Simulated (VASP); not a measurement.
# CdSe (F-43m) in VASP: a series of runs

Aim: see how the results for CdSe move with the level of theory and the settings. Levels: LDA (VWN5), LDA (Wigner), Slater exchange only, PBE exchange only. Tasks: xc cell.

Everything below comes from runs of VASP 6.6.1. Logs are shortened: lines on timing, memory, paths and dates and some standing lists are left out, and cuts for length are marked.

### Step 1. The structure

The structure is cubic, space group F-43m (No. 216). Conventional cell: a = 6.141 Å, b = 6.141 Å, c = 6.141 Å, α = 90.00°, β = 90.00°, γ = 90.00°. Around Cd (site symmetry -43m) lie 4 Se at 2.66 Å. Se (site symmetry -43m) is surrounded by 4 Cd at 2.66 Å.

Measurements of this composition are mostly on another form, of space group No. 186.

### Step 2. Xc cell, LDA (VWN5)

File POSCAR:

```
CdSe
1.0
    0.0000000000      3.0702711986      3.0702711986
    3.0702711986      0.0000000000      3.0702711986
    3.0702711986      3.0702711986      0.0000000000
Cd Se
1 1
Direct
    0.0000000000      0.0000000000      0.0000000000
    0.2500000000      0.2500000000      0.2500000000
```

File INCAR.step1:

```
ALGO = Normal
EDIFF = 1E-7
EDIFFG = -0.005
ENCUT = 600
GGA = VW
GGA_COMPAT = F
IBRION = 2
ISIF = 3
ISMEAR = 0
LASPH = T
LCHARG = F
LREAL = F
LWAVE = F
NELM = 150
NSW = 60
PREC = Accurate
SIGMA = 0.02
```

File INCAR.step2:

```
ALGO = Normal
EDIFF = 1E-7
EDIFFG = -0.005
ENCUT = 600
GGA = VW
GGA_COMPAT = F
IBRION = 2
ISIF = 3
ISMEAR = 0
LASPH = T
LCHARG = F
LREAL = F
LWAVE = F
NELM = 150
NSW = 40
PREC = Accurate
SIGMA = 0.02
```

File INCAR.step3:

```
ALGO = Normal
EDIFF = 1E-7
ENCUT = 600
GGA = VW
GGA_COMPAT = F
ISIF = 2
ISMEAR = 0
LASPH = T
LCHARG = F
LREAL = F
LWAVE = F
NBANDS = 16
NELM = 150
PREC = Accurate
SIGMA = 0.02
```

File KPOINTS:

```
k-points
0
Gamma
  6 6 6
```

File KPOINTS_OPT:

```
path GXWKGLUWLK,UX
8
line-mode
reciprocal
 0.0000000000  0.0000000000  0.0000000000  G
 0.5000000000  0.0000000000  0.5000000000  X

 0.5000000000  0.0000000000  0.5000000000  X
 0.5000000000  0.2500000000  0.7500000000  W

 0.5000000000  0.2500000000  0.7500000000  W
 0.3750000000  0.3750000000  0.7500000000  K

 0.3750000000  0.3750000000  0.7500000000  K
 0.0000000000  0.0000000000  0.0000000000  G

 0.0000000000  0.0000000000  0.0000000000  G
 0.5000000000  0.5000000000  0.5000000000  L

 0.5000000000  0.5000000000  0.5000000000  L
 0.6250000000  0.2500000000  0.6250000000  U

 0.6250000000  0.2500000000  0.6250000000  U
 0.5000000000  0.2500000000  0.7500000000  W

 0.5000000000  0.2500000000  0.7500000000  W
 0.5000000000  0.5000000000  0.5000000000  L

 0.5000000000  0.5000000000  0.5000000000  L
 0.3750000000  0.3750000000  0.7500000000  K

 0.6250000000  0.2500000000  0.6250000000  U
 0.5000000000  0.0000000000  0.5000000000  X
```

Potentials or basis: VASP PAW LDA potentials, release 64 (Cd, Se).

The run is started by

```
$ cat potpaw_LDA.64/Cd/POTCAR potpaw_LDA.64/Se/POTCAR > POTCAR
$ cp INCAR.step1 INCAR
$ cp POSCAR.step1 POSCAR
$ mpirun -np 1 vasp_std > vasp.out
$ cp CONTCAR POSCAR
$ rm WAVECAR CHG
$ cp INCAR.step2 INCAR
$ mpirun -np 1 vasp_std > vasp.out
$ cp CONTCAR POSCAR
$ rm WAVECAR CHG
$ cp INCAR.step3 INCAR
$ mpirun -np 1 vasp_std > vasp.out
```

OUTCAR:

```text
EDIFF = 1E-7
   ENCUT = 600
   GGA = VW
   ISIF = 2
   ISMEAR = 0
   LASPH = T
   LREAL = F
   NELM = 150
   PREC = Accurate

 ion  position               nearest neighbor table
   1  0.000  0.000  0.000-   2 2.60   2 2.60   2 2.60   2 2.60
   2  0.250  0.250  0.250-   1 2.60   1 2.60   1 2.60   1 2.60

  LATTYP: Found a face centered cubic cell.
 ALAT       =     6.0157002686

  Lattice vectors:

 A1 = (   0.0000000000,   3.0078501343,   3.0078501343)
 A2 = (   3.0078501343,   0.0000000000,   3.0078501343)
 A3 = (   3.0078501343,   3.0078501343,   0.0000000000)

Analysis of symmetry for initial positions (statically):
=====================================================================
 Subroutine PRICEL returns:
 Original cell was already a primitive cell.

 Routine SETGRP: Setting up the symmetry group for a
 face centered cubic supercell.

 Subroutine GETGRP returns: Found 24 space group operations
 (whereof 24 operations were pure point group operations)
 out of a pool of 48 trial point group operations.

The static configuration has the point symmetry T_d .

Analysis of symmetry for dynamics (positions and initial velocities):
=====================================================================
 Subroutine PRICEL returns:
 Original cell was already a primitive cell.

 Routine SETGRP: Setting up the symmetry group for a
 face centered cubic supercell.

 Subroutine GETGRP returns: Found 24 space group operations
 (whereof 24 operations were pure point group operations)
 out of a pool of 48 trial point group operations.

The dynamic configuration has the point symmetry T_d .

 Subroutine INISYM returns: Found 24 space group operations
 (whereof 24 operations are pure point group operations),
 and found     1 'primitive' translations

----------------------------------------------------------------------------------------

                                     Primitive cell

  volume of cell :      54.4250

  direct lattice vectors                    reciprocal lattice vectors
     0.000000000  3.007850134  3.007850134    -0.166231686  0.166231686  0.166231686
     3.007850134  0.000000000  3.007850134     0.166231686 -0.166231686  0.166231686
     3.007850134  3.007850134  0.000000000     0.166231686  0.166231686 -0.166231686

  length of vectors
     4.253742454  4.253742454  4.253742454     0.287921727  0.287921727  0.287921727

  position of ions in fractional coordinates (direct lattice)
     0.000000000  0.000000000  0.000000000
     0.250000000  0.250000000  0.250000000

  ion indices of the primitive-cell ions
   primitive index   ion index
                 1           1
                 2           2

----------------------------------------------------------------------------------------

 KPOINTS: k-points

Automatic generation of k-mesh.
 Grid dimensions read from file:
 generate k-points for:    6    6    6

 Generating k-lattice:

  Cartesian coordinates                     Fractional coordinates (reciprocal lattice)
    -0.027705281  0.027705281  0.027705281     0.166666667  0.000000000  0.000000000
     0.027705281 -0.027705281  0.027705281     0.000000000  0.166666667  0.000000000
     0.027705281  0.027705281 -0.027705281     0.000000000  0.000000000  0.166666667

  Length of vectors
     0.047986954  0.047986954  0.047986954

  Shift w.r.t. Gamma in fractional coordinates (k-lattice)
     0.000000000  0.000000000  0.000000000

 Subroutine IBZKPT returns following result:
 ===========================================

 Found     16 irreducible k-points:

 Following reciprocal coordinates:
            Coordinates               Weight
  0.000000  0.000000  0.000000      1.000000
  0.166667  0.000000  0.000000      8.000000
  0.333333  0.000000  0.000000      8.000000
  0.500000  0.000000  0.000000      4.000000
  0.166667  0.166667  0.000000      6.000000
  0.333333  0.166667  0.000000     24.000000
[... 8 lines left out ...]
 -0.333333  0.333333  0.166667     24.000000
 -0.333333  0.500000  0.166667     12.000000
   k-points           NKPTS =     16   k-points in BZ     NKDIM =     16   number of bands    NBANDS=     16
   number of dos      NEDOS =    301   number of ions     NIONS =      2
   total plane-waves  NPLWV =  46656
   dimension x,y,z NGX =    36 NGY =   36 NGZ =   36
   dimension x,y,z NGXF=    72 NGYF=   72 NGZF=   72
   ions per type =               1   1
   NGX,Y,Z   is equivalent  to a cutoff of  14.07, 14.07, 14.07 a.u.
   NGXF,Y,Z  is equivalent  to a cutoff of  28.14, 28.14, 28.14 a.u.
 SYSTEM =  unknown system
   PREC   = accura    normal or accurate (medium, high low for compatibility)
   ISTART =      0    job   : 0-new  1-cont  2-samecut
   ICHARG =      2    charge: 1-file 2-atom 10-const
   ISPIN  =      1    spin polarized calculation?
   LNONCOLLINEAR =      F non collinear calculations
   LSORBIT =      F    spin-orbit coupling
   LASPH  =      T    aspherical Exc in radial PAW
   ENCUT  =  600.0 eV  44.10 Ry    6.64 a.u.   8.50  8.50  8.50*2*pi/ulx,y,z
   NELM   =    150;   NELMIN=  2; NELMDL= -5     # of ELM steps
   EDIFF  = 0.1E-06   stopping-criterion for ELM
   LREAL  =      F    real-space projection
   EDIFFG = 0.1E-05   stopping-criterion for IOM
   NSW    =      0    number of steps for IOM
   IBRION =     -1    ionic relax: 0-MD 1-quasi-New 2-CG
   NFREE  =      0    steps in history (QN), initial steepest desc. (CG)
   ISIF   =      2    stress and relaxation
   ISYM   =      2    0-nonsym 1-usesym 2-fastsym
   POTIM  = 0.5000    time-step for ionic-motion
   TEBEG  =    0.0;   TEEND  =   0.0 temperature during run

   SCALEE = 1.0000    scale energy and forces
   PSTRESS=    0.0 pullay stress
   NELECT =      18.0000    total number of electrons
   NUPDOWN=      -1.0000    fix difference up-down
   EMIN   =  10.00;   EMAX   =-10.00  energy-range for DOS
   EFERMI =   0.00;   METHOD = LEGACY
   ISMEAR =     0;   SIGMA  =   0.02  broadening in eV -4-tet -1-fermi 0-gaus
   EFERMI_NEDOS =   21; number of points for ismear=-14 and -15
   IALGO  =     38    algorithm
   IMIX   =      4    mixing-type and parameters
     AMIX     =   0.40;   BMIX     =  1.00
     AMIX_MAG =   1.60;   BMIX_MAG =  1.00
  volume/ion in A,a.u.               =      27.21       183.64
  Fermi-wavevector in a.u.,A,eV,Ry     =   1.132138  2.139431 17.439092  1.281737
  Thomas-Fermi vector in A             =   2.268839
   LORBIT       =      0    0 simple, 1 ext, 2 COOP (PROOUT), +10 PAW based schemes
   GGA     = VW    functional components
   LHFCALC =     F    Hartree Fock is set to
   AEXX    =    0.0000 exact exchange contribution
   IVDW    =     0    specifies the selected vdW correction
   LEPSILON=     F    determine dielectric tensor
   LRPA    =     F    only Hartree local field effects (RPA)

   CSHIFT  =0.1000    complex shift for real part using Kramers Kronig

   OMEGAMAX=  -1.0    maximum frequency
 non-spin polarized calculation
 Gauss-broadening in eV      SIGMA  =   0.02
  energy-cutoff  :      600.00
  volume of cell :       54.43
 maximum number of plane-waves:      1853
 NGX is ok and might be reduce to    36
   NGX = 17   NGY = 17   NGZ = 17

 number of electron      18.0000002 magnetization

 Free energy of the ion-electron system (eV)
  ---------------------------------------------------
  ext. energy  EPLUGINS =         0.00000000
  ---------------------------------------------------
  free energy    TOTEN  =        -6.68477769 eV

  energy without entropy =       -6.68477769  energy(sigma->0) =       -6.68477769

 E-fermi :   1.2371     XC(G=0):  -9.4280

 val. band max:        1.0695790322   @ k =   0.0000   0.0000   0.0000
 cond. band min:       1.4712640033   @ k =   0.0000   0.0000   0.0000
 fundamental gap:      0.4016849711
 Fermi energy:         1.2370694992

 k-point     1 :       0.0000    0.0000    0.0000
  band No.  band energies     occupation
      1     -11.7954      2.00000
      2      -7.0074      2.00000
      3      -7.0074      2.00000
      4      -7.0074      2.00000
      5      -6.5937      2.00000
      6      -6.5937      2.00000
[... 8 lines left out ...]
     15      12.2538      0.00000
     16      12.2538      0.00000

 k-point     2 :       0.1667    0.0000    0.0000
  band No.  band energies     occupation
      1     -11.6950      2.00000
      2      -6.9756      2.00000
      3      -6.9756      2.00000
      4      -6.9187      2.00000
      5      -6.5950      2.00000
      6      -6.5950      2.00000
[... 8 lines left out ...]
     15      11.1739      0.00000
     16      11.4203      0.00000

 k-point     3 :       0.3333    0.0000    0.0000
  band No.  band energies     occupation
      1     -11.4902      2.00000
      2      -6.9231      2.00000
      3      -6.9231      2.00000
      4      -6.5981      2.00000
      5      -6.5832      2.00000
      6      -6.5832      2.00000
[... 8 lines left out ...]
     15      11.6212      0.00000
     16      11.6212      0.00000

 k-point     4 :       0.5000    0.0000    0.0000
  band No.  band energies     occupation
      1     -11.3866      2.00000
      2      -6.9044      2.00000
      3      -6.9044      2.00000
      4      -6.5678      2.00000
      5      -6.5678      2.00000
      6      -6.2792      2.00000
[... 8 lines left out ...]
     15      13.2564      0.00000
     16      13.2564      0.00000
[... 172 lines left out ...]
 k-point    14 :       0.5000    0.3333    0.1667
  band No.  band energies     occupation
      1     -11.3578      2.00000
      2      -6.8477      2.00000
      3      -6.8397      2.00000
      4      -6.6751      2.00000
      5      -6.5652      2.00000
      6      -6.3477      2.00000
[... 8 lines left out ...]
     15      13.2234      0.00000
     16      14.2747      0.00000

 k-point    15 :      -0.3333    0.3333    0.1667
  band No.  band energies     occupation
      1     -11.2912      2.00000
      2      -6.8419      2.00000
      3      -6.8092      2.00000
      4      -6.6314      2.00000
      5      -6.5830      2.00000
      6      -6.1300      2.00000
[... 8 lines left out ...]
     15      12.9450      0.00000
     16      14.2041      0.00000

 k-point    16 :      -0.3333    0.5000    0.1667
  band No.  band energies     occupation
      1     -11.2587      2.00000
      2      -6.8081      2.00000
      3      -6.7788      2.00000
      4      -6.6659      2.00000
      5      -6.5641      2.00000
      6      -6.1017      2.00000
[... 8 lines left out ...]
     15      13.8877      0.00000
     16      14.1353      0.00000

------------------------ aborting loop because EDIFF is reached ----------------------------------------

  FORCE on cell =-STRESS in cart. coord.  units (eV):
  Direction    XX          YY          ZZ          XY          YZ          ZX
  --------------------------------------------------------------------------------------
  -------------------------------------------------------------------------------------
  Total       -0.0001878     -0.0001878     -0.0001878      0.0000000      0.0000000      0.0000000
  in kB       -0.0055284     -0.0055284     -0.0055284      0.0000000      0.0000000      0.0000000
  external PRESSURE =      -0.0055284 kB  Pullay stress =       0.0000000 kB

 VOLUME and BASIS-vectors are now :
 -----------------------------------------------------------------------------
  energy-cutoff  :      600.00
  volume of cell :       54.43
      direct lattice vectors                 reciprocal lattice vectors
     0.000000000  3.007850134  3.007850134    -0.166231686  0.166231686  0.166231686
     3.007850134  0.000000000  3.007850134     0.166231686 -0.166231686  0.166231686
     3.007850134  3.007850134  0.000000000     0.166231686  0.166231686 -0.166231686

 POSITION                                       TOTAL-FORCE (eV/Angst)
 -----------------------------------------------------------------------------------
      0.00000      0.00000      0.00000         0.000000      0.000000      0.000000
      1.50393      1.50393      1.50393        -0.000000     -0.000000     -0.000000
 -----------------------------------------------------------------------------------
    total drift:                                0.000000      0.000000      0.000000

  FREE ENERGIE OF THE ION-ELECTRON SYSTEM (eV)
  ---------------------------------------------------
  free  energy   TOTEN  =        -6.6847776942 eV

  energy  without entropy=       -6.6847776942  energy(sigma->0) =       -6.68477769
```

It took 90 s on 1 thread of Intel Xeon Platinum 8488C (Sapphire Rapids), shared host; peak memory 0.19 GiB.

Results:

- Free energy: -6.6848 eV
- Relaxed volume: 27.21 Å³/atom
- Relaxed cell: a = 4.254 Å, b = 4.254 Å, c = 4.254 Å, α = 60.00°, β = 60.00°, γ = 60.00°
- Space group after relaxing (to 0.05 Å): F-43m (No. 216)
- Pressure after relaxing: 0.0 GPa
- Band gap on the k mesh: 0.40 eV, direct
- Band gap along the path: 0.40 eV, direct

Step by step:
```
step  energy change (eV)  largest force (eV/Å)  pressure (GPa)  volume (Å³)
   1              0.0000                0.0000           -3.10        57.88
   2             -0.0312                0.0000            1.26        53.32
   3             -0.0355                0.0000            0.00        54.43
```

Final structure:
```cif
data_structure
_symmetry_space_group_name_H-M 'P 1'
_symmetry_Int_Tables_number 1
_cell_length_a 4.2537
_cell_length_b 4.2537
_cell_length_c 4.2537
_cell_angle_alpha 60.000
_cell_angle_beta 60.000
_cell_angle_gamma 60.000
_cell_volume 54.43
loop_
_atom_site_label
_atom_site_type_symbol
_atom_site_fract_x
_atom_site_fract_y
_atom_site_fract_z
_atom_site_occupancy
Cd1 Cd 0.00000 0.00000 0.00000 1
Se1 Se 0.25000 0.25000 0.25000 1
```

Levels at the corners of the path, in eV from the valence-band top:
```tsv
point	band 7	band 8	band 9	band 10	band 11	band 12
Γ	0.00	0.00	0.00	0.40	5.80	5.80
X	-4.32	-2.00	-2.00	2.88	3.63	9.04
X	-4.32	-2.00	-2.00	2.88	3.63	9.04
W	-4.23	-2.41	-2.40	5.05	5.06	6.35
W	-4.23	-2.41	-2.40	5.05	5.06	6.35
K	-4.27	-2.73	-1.64	3.52	5.09	8.15
K	-4.27	-2.73	-1.64	3.52	5.09	8.15
Γ	0.00	0.00	0.00	0.40	5.80	5.80
Γ	0.00	0.00	0.00	0.40	5.80	5.80
L	-4.68	-0.81	-0.81	2.22	6.33	6.33
L	-4.68	-0.81	-0.81	2.22	6.33	6.33
U	-4.27	-2.73	-1.64	3.52	5.09	8.15
U	-4.27	-2.73	-1.64	3.52	5.09	8.15
W	-4.23	-2.41	-2.40	5.05	5.06	6.35
W	-4.23	-2.41	-2.40	5.05	5.06	6.35
L	-4.68	-0.81	-0.81	2.22	6.33	6.33
L	-4.68	-0.81	-0.81	2.22	6.33	6.33
K	-4.27	-2.73	-1.64	3.52	5.09	8.15
U	-4.27	-2.73	-1.64	3.52	5.09	8.15
X	-4.32	-2.00	-2.00	2.88	3.63	9.04
```

[end of part 1 of 3]
